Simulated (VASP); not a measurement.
# CsRb3 (P1) in VASP: notebook

Runs on CsRb3. Level: PBEsol. Tasks: single point.

Everything below comes from runs of VASP 6.6.1. Logs are shortened: lines on timing, memory, paths and dates and some standing lists are left out, and cuts for length are marked.

## 1. The cell of the first run

The typed cell holds 4 atoms: a = 7.382 Å, b = 7.481 Å, c = 7.447 Å, α = 90.14°, β = 91.45°, γ = 87.02°.

## 2. Single point, PBEsol

The input, INCAR:

```
PREC = Accurate ; ENCUT = 520
EDIFF = 1E-7 ; ISMEAR = -1
SIGMA = 0.1 ; LREAL = F
LASPH = T ; NELM = 60
ALGO = Normal ; ISIF = 2
LWAVE = F ; LCHARG = F
GGA = PS ; NBANDS = 26
```

The input, KPOINTS:

```
regular mesh
0
Gamma
  2 2 2
```

The input, POSCAR:

```
CsRb3
1.0
    7.3792500000      0.1929400000     -0.0936200000
    0.1929400000      7.4785800000     -0.0076300000
   -0.0936200000     -0.0076300000      7.4465700000
Cs Rb
1 3
Direct
    0.9997300000      0.0038900000      0.0011900000
    0.0045200000      0.5001400000      0.5024300000
    0.4976400000      0.9989500000      0.5023800000
    0.5009100000      0.5051900000      0.9983900000
```

Potentials or basis: VASP PAW PBE potentials, release 64 (Cs_sv, Rb_sv).

Command:

```
$ cat potpaw_PBE.64/Cs_sv/POTCAR potpaw_PBE.64/Rb_sv/POTCAR > POTCAR
$ mpirun -np 1 vasp_std > vasp.out
```

OUTCAR:

```text
PREC = Accurate
   ENCUT = 520
   EDIFF = 1E-7
   ISMEAR = -1
   LREAL = F
   LASPH = T
   NELM = 60
   ISIF = 2
   GGA = PS

 ion  position               nearest neighbor table
   1  1.000  0.004  0.001-
   2  0.005  0.500  0.502-   3 5.09   4 5.14   3 5.15   4 5.21   4 5.31   4 5.31   3 5.35   3 5.43

   3  0.498  0.999  0.502-   2 5.09   2 5.15   4 5.23   4 5.26   4 5.28   4 5.34   2 5.35   2 5.43

   4  0.501  0.505  0.998-   2 5.14   2 5.21   3 5.23   3 5.26   3 5.28   2 5.31   2 5.31   3 5.34

  LATTYP: Found a triclinic cell.
 ALAT       =     7.3823655498
 B/A-ratio  =     1.0133706137
 C/A-ratio  =     1.0087772464
 COS(alpha) =     0.0023682535
 COS(beta)  =     0.0252732659
 COS(gamma) =     0.0519190175

  Lattice vectors:

 A1 = (  -7.3792500000,  -0.1929400000,   0.0936200000)
 A2 = (  -0.1929400000,  -7.4785800000,   0.0076300000)
 A3 = (  -0.0936200000,  -0.0076300000,   7.4465700000)

Analysis of symmetry for initial positions (statically):
=====================================================================
 Subroutine PRICEL returns:
 Original cell was already a primitive cell.

 Routine SETGRP: Setting up the symmetry group for a
 triclinic supercell.

 Subroutine GETGRP returns: Found  1 space group operations
 (whereof  1 operations were pure point group operations)
 out of a pool of  2 trial point group operations.

The static configuration has the point symmetry C_1 .

Analysis of symmetry for dynamics (positions and initial velocities):
=====================================================================
 Subroutine PRICEL returns:
 Original cell was already a primitive cell.

 Routine SETGRP: Setting up the symmetry group for a
 triclinic supercell.

 Subroutine GETGRP returns: Found  1 space group operations
 (whereof  1 operations were pure point group operations)
 out of a pool of  2 trial point group operations.

The dynamic configuration has the point symmetry C_1 .

 Subroutine INISYM returns: Found  1 space group operations
 (whereof  1 operations are pure point group operations),
 and found     1 'primitive' translations

----------------------------------------------------------------------------------------

                                     Primitive cell

  volume of cell :     410.6058

  direct lattice vectors                    reciprocal lattice vectors
     7.379250000  0.192940000 -0.093620000     0.135628157 -0.003497337  0.001701565
     0.192940000  7.478580000 -0.007630000    -0.003497337  0.133805547  0.000093132
    -0.093620000 -0.007630000  7.446570000     0.001701565  0.000093132  0.134311503

  length of vectors
     7.382365550  7.481072308  7.447162392     0.135683911  0.133851277  0.134322314

  position of ions in fractional coordinates (direct lattice)
     0.999730000  0.003890000  0.001190000
     0.004520000  0.500140000  0.502430000
     0.497640000  0.998950000  0.502380000
     0.500910000  0.505190000  0.998390000

  ion indices of the primitive-cell ions
   primitive index   ion index
                 1           1
                 2           2
                 3           3
                 4           4

----------------------------------------------------------------------------------------

 KPOINTS: regular mesh

Automatic generation of k-mesh.
 Grid dimensions read from file:
 generate k-points for:    2    2    2

 Generating k-lattice:

  Cartesian coordinates                     Fractional coordinates (reciprocal lattice)
     0.067814078 -0.001748668  0.000850783     0.500000000  0.000000000  0.000000000
    -0.001748668  0.066902773  0.000046566    -0.000000000  0.500000000  0.000000000
     0.000850783  0.000046566  0.067155752     0.000000000  0.000000000  0.500000000

  Length of vectors
     0.067841955  0.066925639  0.067161157

  Shift w.r.t. Gamma in fractional coordinates (k-lattice)
     0.000000000  0.000000000  0.000000000

 Subroutine IBZKPT returns following result:
 ===========================================

 Found      8 irreducible k-points:

 Following reciprocal coordinates:
            Coordinates               Weight
  0.000000  0.000000  0.000000      1.000000
  0.500000 -0.000000  0.000000      1.000000
  0.000000  0.500000 -0.000000      1.000000
  0.500000  0.500000 -0.000000      1.000000
 -0.000000  0.000000  0.500000      1.000000
  0.500000 -0.000000  0.500000      1.000000
 -0.000000  0.500000  0.500000      1.000000
  0.500000  0.500000  0.500000      1.000000
   k-points           NKPTS =      8   k-points in BZ     NKDIM =      8   number of bands    NBANDS=     26
   number of dos      NEDOS =    301   number of ions     NIONS =      4
   total plane-waves  NPLWV = 175616
   dimension x,y,z NGX =    56 NGY =   56 NGZ =   56
   dimension x,y,z NGXF=   112 NGYF=  112 NGZF=  112
   ions per type =               1   3
   NGX,Y,Z   is equivalent  to a cutoff of  12.61, 12.44, 12.50 a.u.
   NGXF,Y,Z  is equivalent  to a cutoff of  25.22, 24.89, 25.00 a.u.
 SYSTEM =  unknown system
   PREC   = accura    normal or accurate (medium, high low for compatibility)
   ISTART =      0    job   : 0-new  1-cont  2-samecut
   ICHARG =      2    charge: 1-file 2-atom 10-const
   ISPIN  =      1    spin polarized calculation?
   LNONCOLLINEAR =      F non collinear calculations
   LSORBIT =      F    spin-orbit coupling
   LASPH  =      T    aspherical Exc in radial PAW
   ENCUT  =  520.0 eV  38.22 Ry    6.18 a.u.  13.73 13.91 13.85*2*pi/ulx,y,z
   NELM   =     60;   NELMIN=  2; NELMDL= -5     # of ELM steps
   EDIFF  = 0.1E-06   stopping-criterion for ELM
   LREAL  =      F    real-space projection
   EDIFFG = 0.1E-05   stopping-criterion for IOM
   NSW    =      0    number of steps for IOM
   IBRION =     -1    ionic relax: 0-MD 1-quasi-New 2-CG
   NFREE  =      0    steps in history (QN), initial steepest desc. (CG)
   ISIF   =      2    stress and relaxation
   ISYM   =      2    0-nonsym 1-usesym 2-fastsym
   POTIM  = 0.5000    time-step for ionic-motion
   TEBEG  =    0.0;   TEEND  =   0.0 temperature during run
   PSTRESS=    0.0 pullay stress
   NELECT =      36.0000    total number of electrons
   NUPDOWN=      -1.0000    fix difference up-down
   EMIN   =  10.00;   EMAX   =-10.00  energy-range for DOS
   EFERMI =   0.00;   METHOD = LEGACY
   ISMEAR =    -1;   SIGMA  =   0.10  broadening in eV -4-tet -1-fermi 0-gaus
   EFERMI_NEDOS =   21; number of points for ismear=-14 and -15
   IALGO  =     38    algorithm
   IMIX   =      4    mixing-type and parameters
     AMIX     =   0.40;   BMIX     =  1.00
     AMIX_MAG =   1.60;   BMIX_MAG =  1.00
  volume/ion in A,a.u.               =     102.65       692.73
  Fermi-wavevector in a.u.,A,eV,Ry     =   0.727278  1.374357  7.196580  0.528934
  Thomas-Fermi vector in A             =   1.818462
   LORBIT       =      0    0 simple, 1 ext, 2 COOP (PROOUT), +10 PAW based schemes
   GGA     = PS    functional components
   LHFCALC =     F    Hartree Fock is set to
   AEXX    =    0.0000 exact exchange contribution
   IVDW    =     0    specifies the selected vdW correction
   LEPSILON=     F    determine dielectric tensor
   LRPA    =     F    only Hartree local field effects (RPA)
 non-spin polarized calculation
  energy-cutoff  :      520.00
  volume of cell :      410.61
 maximum number of plane-waves:     11084
 NGX is ok and might be reduce to    56
   NGX = 27   NGY = 27   NGZ = 27

 number of electron      35.9999999 magnetization

 Free energy of the ion-electron system (eV)
  ---------------------------------------------------
  ext. energy  EPLUGINS =         0.00000000
  ---------------------------------------------------
  free energy    TOTEN  =        -4.01387760 eV

  energy without entropy =       -3.81151731  energy(sigma->0) =       -3.91269745

 E-fermi :  -0.2151     XC(G=0):  -5.3677

 val. band max:       -0.2159969542   @ k =   0.5000   0.5000  -0.0000
 cond. band min:      -0.1152983935   @ k =   0.5000   0.5000   0.5000
 fundamental gap:      0.1006985607
 Fermi energy:        -0.2150664347

 k-point     1 :       0.0000    0.0000    0.0000
  band No.  band energies     occupation
      1     -28.9519      2.00000
      2     -28.9493      2.00000
      3     -28.9482      2.00000
      4     -23.8925      2.00000
      5     -13.0626      2.00000
      6     -13.0605      2.00000
[... 18 lines left out ...]
     25       1.5141      0.00000
     26       1.5345      0.00000

 k-point     2 :       0.5000   -0.0000    0.0000
  band No.  band energies     occupation
      1     -28.9517      2.00000
      2     -28.9490      2.00000
      3     -28.9488      2.00000
      4     -23.8925      2.00000
      5     -13.0541      2.00000
      6     -13.0511      2.00000
[... 18 lines left out ...]
     25       1.8980      0.00000
     26       2.1154      0.00000

 k-point     3 :       0.0000    0.5000   -0.0000
  band No.  band energies     occupation
      1     -28.9517      2.00000
      2     -28.9492      2.00000
      3     -28.9486      2.00000
      4     -23.8925      2.00000
      5     -13.0563      2.00000
      6     -13.0503      2.00000
[... 18 lines left out ...]
     25       1.9052      0.00000
     26       2.1487      0.00000

 k-point     4 :       0.5000    0.5000   -0.0000
  band No.  band energies     occupation
      1     -28.9515      2.00000
      2     -28.9493      2.00000
      3     -28.9486      2.00000
      4     -23.8925      2.00000
      5     -13.0621      2.00000
      6     -13.0502      2.00000
[... 18 lines left out ...]
     25       1.9028      0.00000
     26       1.9089      0.00000

 k-point     5 :      -0.0000    0.0000    0.5000
  band No.  band energies     occupation
      1     -28.9515      2.00000
      2     -28.9498      2.00000
      3     -28.9482      2.00000
      4     -23.8925      2.00000
      5     -13.0569      2.00000
      6     -13.0497      2.00000
[... 18 lines left out ...]
     25       1.8958      0.00000
     26       2.1085      0.00000

 k-point     6 :       0.5000   -0.0000    0.5000
  band No.  band energies     occupation
      1     -28.9515      2.00000
      2     -28.9492      2.00000
      3     -28.9488      2.00000
      4     -23.8925      2.00000
      5     -13.0626      2.00000
      6     -13.0470      2.00000
[... 18 lines left out ...]
     25       1.8648      0.00000
     26       1.8895      0.00000

 k-point     7 :      -0.0000    0.5000    0.5000
  band No.  band energies     occupation
      1     -28.9515      2.00000
      2     -28.9492      2.00000
      3     -28.9488      2.00000
      4     -23.8925      2.00000
      5     -13.0610      2.00000
      6     -13.0458      2.00000
[... 18 lines left out ...]
     25       1.9025      0.00000
     26       1.9093      0.00000

 k-point     8 :       0.5000    0.5000    0.5000
  band No.  band energies     occupation
      1     -28.9515      2.00000
      2     -28.9493      2.00000
      3     -28.9486      2.00000
      4     -23.8924      2.00000
      5     -13.0668      2.00000
      6     -13.0634      2.00000
[... 18 lines left out ...]
     25       2.5636      0.00000
     26       2.6057      0.00000

------------------------ aborting loop because EDIFF is reached ----------------------------------------

  FORCE on cell =-STRESS in cart. coord.  units (eV):
  Direction    XX          YY          ZZ          XY          YZ          ZX
  --------------------------------------------------------------------------------------
  -------------------------------------------------------------------------------------
  Total       -0.4482395     -0.4785932     -0.4516227     -0.0661826      0.0003825      0.0273815
  in kB       -1.7490232     -1.8674630     -1.7622244     -0.2582436      0.0014924      0.1068420
  external PRESSURE =      -1.7929035 kB  Pullay stress =       0.0000000 kB

 VOLUME and BASIS-vectors are now :
 -----------------------------------------------------------------------------
  energy-cutoff  :      520.00
  volume of cell :      410.61
      direct lattice vectors                 reciprocal lattice vectors
     7.379250000  0.192940000 -0.093620000     0.135628157 -0.003497337  0.001701565
     0.192940000  7.478580000 -0.007630000    -0.003497337  0.133805547  0.000093132
    -0.093620000 -0.007630000  7.446570000     0.001701565  0.000093132  0.134311503

 POSITION                                       TOTAL-FORCE (eV/Angst)
 -----------------------------------------------------------------------------------
      7.37790      0.22197     -0.08476        -0.001966     -0.002411      0.001910
      0.08281      3.73738      3.73714        -0.006879      0.005082     -0.004287
      3.81791      7.56291      3.68680         0.007970      0.003366     -0.003749
      3.70034      3.86713      7.38383         0.000875     -0.006037      0.006126
 -----------------------------------------------------------------------------------
    total drift:                               -0.000062      0.000002     -0.000056

  FREE ENERGIE OF THE ION-ELECTRON SYSTEM (eV)
  ---------------------------------------------------
  free  energy   TOTEN  =        -4.0138775984 eV

  energy  without entropy=       -3.8115173072  energy(sigma->0) =       -3.91269745
```

Wall time 2.4 min (1 thread of Intel Xeon 8259CL, shared host); peak memory 0.42 GiB.

Results:

```
Free energy            : -4.0139 eV
Pressure               : -0.2 GPa
Largest force          : 0.010 eV/Å
Band gap on the k mesh : zero (bands 18 and 19 overlap by 0.69 eV)
```

Forces in eV/Å, atoms in the order of the input:
```
Cs  -0.002 -0.002  0.002
Rb  -0.007  0.005 -0.004
Rb   0.008  0.003 -0.004
Rb   0.001 -0.006  0.006
```

Levels at points of the mesh, in eV from the Fermi level:
```tsv
k point	band 15	band 16	band 17	band 18	band 19	band 20	band 21	band 22
(0.00, 0.00, 0.00)	-10.46	-10.46	-1.66	0.59	0.61	0.95	1.47	1.49
(0.50, 0.00, 0.00)	-10.46	-10.46	-0.83	-0.81	1.05	1.39	1.40	1.42
(0.00, 0.50, 0.00)	-10.46	-10.46	-0.85	-0.84	1.05	1.39	1.40	1.45
(0.50, 0.50, 0.00)	-10.46	-10.46	-0.21	-0.16	-0.01	0.00	1.63	1.67
(0.00, 0.00, 0.50)	-10.46	-10.46	-0.84	-0.83	1.06	1.38	1.40	1.46
(0.50, 0.00, 0.50)	-10.46	-10.46	-0.19	-0.11	-0.04	-0.02	1.62	1.64
(0.00, 0.50, 0.50)	-10.46	-10.46	-0.20	-0.10	-0.09	-0.05	1.65	1.68
(0.50, 0.50, 0.50)	-10.46	-10.46	0.10	0.17	0.24	0.50	0.71	0.79
```

Caveat: the k points lie up to 0.43 Å⁻¹ apart, too coarse for converged energies and pressures of a metal; the PAW data sets were made with another functional, which shifts forces and pressure a little; spin-orbit coupling is left out, which moves the levels of the heavy elements.

(Continued in part 2 of 2.)
